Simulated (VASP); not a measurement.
# LaBi2ClO4 (P4/mmm) in VASP: further runs, part 2 of 2

VASP 6.6.1.

**4. Single point, PBEsol**

This run uses another cell than the first one, of 18.93 Å³/atom, 1.020 times its volume.

The input, INCAR:

```
PREC = Accurate ; ENCUT = 520
EDIFF = 1E-6 ; ISMEAR = -1
SIGMA = 0.05 ; LREAL = F
LASPH = T ; NELM = 60
ALGO = Normal ; ISIF = 2
LWAVE = F ; LCHARG = F
GGA = PS ; NBANDS = 46
```

The input, KPOINTS:

```
Automatic mesh
0
Gamma
  7 7 3
```

The input, POSCAR:

```
LaBi2ClO4
1.0
    4.0153143063      0.0000000000      0.0000000000
    0.0000000000      4.0153143063      0.0000000000
    0.0000000000      0.0000000000      9.3949959735
Bi La Cl O
2 1 1 4
Direct
    0.5000000000      0.5000000000      0.7216230000
    0.5000000000      0.5000000000      0.2783770000
    0.0000000000      0.0000000000      0.0000000000
    0.0000000000      0.0000000000      0.5000000000
    0.5000000000      0.0000000000      0.8383440000
    0.5000000000      0.0000000000      0.1616560000
    0.0000000000      0.5000000000      0.8383440000
    0.0000000000      0.5000000000      0.1616560000
```

Potentials or basis: VASP PAW PBE potentials, release 64 (Bi_d, La, Cl, O).

The run is started by

```sh
$ cat potpaw_PBE.64/Bi_d/POTCAR potpaw_PBE.64/La/POTCAR potpaw_PBE.64/Cl/POTCAR potpaw_PBE.64/O/POTCAR > POTCAR
$ mpirun -np 1 vasp_std > vasp.out
```

OUTCAR:

```text
PREC = Accurate
   ENCUT = 520
   EDIFF = 1E-6
   ISMEAR = -1
   LREAL = F
   LASPH = T
   NELM = 60
   ISIF = 2
   GGA = PS

 ion  position               nearest neighbor table
   1  0.500  0.500  0.722-   5 2.29   7 2.29   5 2.29   7 2.29
   2  0.500  0.500  0.278-   6 2.29   8 2.29   6 2.29   8 2.29
   3  0.000  0.000  0.000-   5 2.52   6 2.52   7 2.52   8 2.52   7 2.52   8 2.52   5 2.52   6 2.52

   4  0.000  0.000  0.500-
   5  0.500  0.000  0.838-   1 2.29   1 2.29   3 2.52   3 2.52
   6  0.500  0.000  0.162-   2 2.29   2 2.29   3 2.52   3 2.52
   7  0.000  0.500  0.838-   1 2.29   1 2.29   3 2.52   3 2.52
   8  0.000  0.500  0.162-   2 2.29   2 2.29   3 2.52   3 2.52

  LATTYP: Found a simple tetragonal cell.
 ALAT       =     4.0153143063
 C/A-ratio  =     2.3397909247

  Lattice vectors:

 A1 = (   4.0153143063,   0.0000000000,   0.0000000000)
 A2 = (   0.0000000000,   4.0153143063,   0.0000000000)
 A3 = (   0.0000000000,   0.0000000000,   9.3949959735)

Analysis of symmetry for initial positions (statically):
=====================================================================
 Subroutine PRICEL returns:
 Original cell was already a primitive cell.

 Routine SETGRP: Setting up the symmetry group for a
 simple tetragonal supercell.

 Subroutine GETGRP returns: Found 16 space group operations
 (whereof 16 operations were pure point group operations)
 out of a pool of 16 trial point group operations.

The static configuration has the point symmetry D_4h.

Analysis of symmetry for dynamics (positions and initial velocities):
=====================================================================
 Subroutine PRICEL returns:
 Original cell was already a primitive cell.

 Routine SETGRP: Setting up the symmetry group for a
 simple tetragonal supercell.

 Subroutine GETGRP returns: Found 16 space group operations
 (whereof 16 operations were pure point group operations)
 out of a pool of 16 trial point group operations.

The dynamic configuration has the point symmetry D_4h.

 Subroutine INISYM returns: Found 16 space group operations
 (whereof 16 operations are pure point group operations),
 and found     1 'primitive' translations

----------------------------------------------------------------------------------------

                                     Primitive cell

  volume of cell :     151.4732

  direct lattice vectors                    reciprocal lattice vectors
     4.015314306  0.000000000  0.000000000     0.249046506  0.000000000  0.000000000
     0.000000000  4.015314306  0.000000000     0.000000000  0.249046506  0.000000000
     0.000000000  0.000000000  9.394995974     0.000000000  0.000000000  0.106439641

  length of vectors
     4.015314306  4.015314306  9.394995974     0.249046506  0.249046506  0.106439641

  position of ions in fractional coordinates (direct lattice)
     0.500000000  0.500000000  0.721623000
     0.500000000  0.500000000  0.278377000
[... 40 lines left out ...]
 ===========================================

 Found     20 irreducible k-points:

 Following reciprocal coordinates:
            Coordinates               Weight
  0.000000  0.000000  0.000000      1.000000
  0.142857  0.000000  0.000000      4.000000
  0.285714  0.000000  0.000000      4.000000
  0.428571  0.000000  0.000000      4.000000
  0.142857  0.142857  0.000000      4.000000
  0.285714  0.142857  0.000000      8.000000
[... 12 lines left out ...]
  0.428571  0.285714  0.333333     16.000000
  0.428571  0.428571  0.333333      8.000000
   k-points           NKPTS =     20   k-points in BZ     NKDIM =     20   number of bands    NBANDS=     46
   number of dos      NEDOS =    301   number of ions     NIONS =      8
   total plane-waves  NPLWV =  63000
   dimension x,y,z NGX =    30 NGY =   30 NGZ =   70
   dimension x,y,z NGXF=    60 NGYF=   60 NGZF=  140
   ions per type =               2   1   1   4
   NGX,Y,Z   is equivalent  to a cutoff of  12.42, 12.42, 12.39 a.u.
   NGXF,Y,Z  is equivalent  to a cutoff of  24.84, 24.84, 24.77 a.u.
 SYSTEM =  unknown system
   PREC   = accura    normal or accurate (medium, high low for compatibility)
   ISTART =      0    job   : 0-new  1-cont  2-samecut
   ICHARG =      2    charge: 1-file 2-atom 10-const
   ISPIN  =      1    spin polarized calculation?
   LNONCOLLINEAR =      F non collinear calculations
   LSORBIT =      F    spin-orbit coupling
   LASPH  =      T    aspherical Exc in radial PAW
   ENCUT  =  520.0 eV  38.22 Ry    6.18 a.u.   7.47  7.47 17.47*2*pi/ulx,y,z
   NELM   =     60;   NELMIN=  2; NELMDL= -5     # of ELM steps
   EDIFF  = 0.1E-05   stopping-criterion for ELM
   LREAL  =      F    real-space projection
   EDIFFG = 0.1E-04   stopping-criterion for IOM
   NSW    =      0    number of steps for IOM
   IBRION =     -1    ionic relax: 0-MD 1-quasi-New 2-CG
   NFREE  =      0    steps in history (QN), initial steepest desc. (CG)
   ISIF   =      2    stress and relaxation
   ISYM   =      2    0-nonsym 1-usesym 2-fastsym
   POTIM  = 0.5000    time-step for ionic-motion
   TEBEG  =    0.0;   TEEND  =   0.0 temperature during run
   PSTRESS=    0.0 pullay stress
   NELECT =      72.0000    total number of electrons
   NUPDOWN=      -1.0000    fix difference up-down
   EMIN   =  10.00;   EMAX   =-10.00  energy-range for DOS
   EFERMI =   0.00;   METHOD = LEGACY
   ISMEAR =    -1;   SIGMA  =   0.05  broadening in eV -4-tet -1-fermi 0-gaus
   EFERMI_NEDOS =   21; number of points for ismear=-14 and -15
   IALGO  =     38    algorithm
   IMIX   =      4    mixing-type and parameters
     AMIX     =   0.40;   BMIX     =  1.00
     AMIX_MAG =   1.60;   BMIX_MAG =  1.00
  volume/ion in A,a.u.               =      18.93       127.77
  Fermi-wavevector in a.u.,A,eV,Ry     =   1.277636  2.414382 22.209517  1.632353
  Thomas-Fermi vector in A             =   2.410224
   LORBIT       =      0    0 simple, 1 ext, 2 COOP (PROOUT), +10 PAW based schemes
   GGA     = PS    functional components
   LHFCALC =     F    Hartree Fock is set to
   AEXX    =    0.0000 exact exchange contribution
   IVDW    =     0    specifies the selected vdW correction
   LEPSILON=     F    determine dielectric tensor
   LRPA    =     F    only Hartree local field effects (RPA)
 non-spin polarized calculation
  energy-cutoff  :      520.00
  volume of cell :      151.47
 maximum number of plane-waves:      4107
 NGX is ok and might be reduce to    30
   NGX = 15   NGY = 15   NGZ = 35

 number of electron      72.0000000 magnetization

 Free energy of the ion-electron system (eV)
  ---------------------------------------------------
  ext. energy  EPLUGINS =         0.00000000
  ---------------------------------------------------
  free energy    TOTEN  =       -52.93844838 eV

  energy without entropy =      -52.93844814  energy(sigma->0) =      -52.93844826

 E-fermi :   4.8432     XC(G=0): -10.1044

 val. band max:        4.1441574603   @ k =   0.4286   0.0000   0.3333
 cond. band min:       5.4096883022   @ k =   0.0000   0.0000   0.0000
 fundamental gap:      1.2655308418
 Fermi energy:         4.8431835307

 k-point     1 :       0.0000    0.0000    0.0000
  band No.  band energies     occupation
      1     -25.2854      2.00000
      2     -17.6467      2.00000
      3     -17.6450      2.00000
      4     -17.5894      2.00000
      5     -17.5790      2.00000
      6     -17.5595      2.00000
[... 969 lines left out ...]
     45       9.7252      0.00000
     46       9.8344      0.00000

------------------------ aborting loop because EDIFF is reached ----------------------------------------

  FORCE on cell =-STRESS in cart. coord.  units (eV):
  Direction    XX          YY          ZZ          XY          YZ          ZX
  --------------------------------------------------------------------------------------
  -------------------------------------------------------------------------------------
  Total       -5.8107693     -5.8107693     -5.1663176      0.0000000      0.0000000      0.0000000
  in kB      -61.4622595    -61.4622595    -54.6457002      0.0000000      0.0000000      0.0000000
  external PRESSURE =     -59.1900731 kB  Pullay stress =       0.0000000 kB

 VOLUME and BASIS-vectors are now :
 -----------------------------------------------------------------------------
  energy-cutoff  :      520.00
  volume of cell :      151.47
      direct lattice vectors                 reciprocal lattice vectors
     4.015314306  0.000000000  0.000000000     0.249046506  0.000000000  0.000000000
     0.000000000  4.015314306  0.000000000     0.000000000  0.249046506  0.000000000
     0.000000000  0.000000000  9.394995974     0.000000000  0.000000000  0.106439641

 POSITION                                       TOTAL-FORCE (eV/Angst)
 -----------------------------------------------------------------------------------
      2.00766      2.00766      6.77965        -0.000000     -0.000000      0.542866
      2.00766      2.00766      2.61535         0.000000      0.000000     -0.542866
      0.00000      0.00000      0.00000        -0.000000     -0.000000      0.000000
      0.00000      0.00000      4.69750        -0.000000     -0.000000      0.000000
      2.00766      0.00000      7.87624        -0.000000     -0.000000     -0.104385
      2.00766      0.00000      1.51876        -0.000000     -0.000000      0.104385
      0.00000      2.00766      7.87624        -0.000000     -0.000000     -0.104385
      0.00000      2.00766      1.51876        -0.000000     -0.000000      0.104385
 -----------------------------------------------------------------------------------
    total drift:                                0.000000      0.000000     -0.000000

  FREE ENERGIE OF THE ION-ELECTRON SYSTEM (eV)
  ---------------------------------------------------
  free  energy   TOTEN  =       -52.9384483824 eV

  energy  without entropy=      -52.9384481402  energy(sigma->0) =      -52.93844826
```

It took 1.9 min on 1 thread of Intel Xeon 6975P-C (Granite Rapids), shared host; peak memory 0.33 GiB.

Results:

* Free energy: -52.9384 eV
* Pressure: -5.9 GPa
* Largest force: 0.543 eV/Å
* Band gap on the k mesh: 1.27 eV, indirect (least direct gap 1.52 eV)

Forces on the atoms (eV/Å):
```
Bi   0.000  0.000  0.543
Bi   0.000  0.000 -0.543
La   0.000  0.000  0.000
Cl   0.000  0.000  0.000
O    0.000  0.000 -0.104
O    0.000  0.000  0.104
O    0.000  0.000 -0.104
O    0.000  0.000  0.104
```

Caveat: the PAW data sets were made with another functional, which shifts forces and pressure a little; spin-orbit coupling is left out, which moves the levels of the heavy elements.
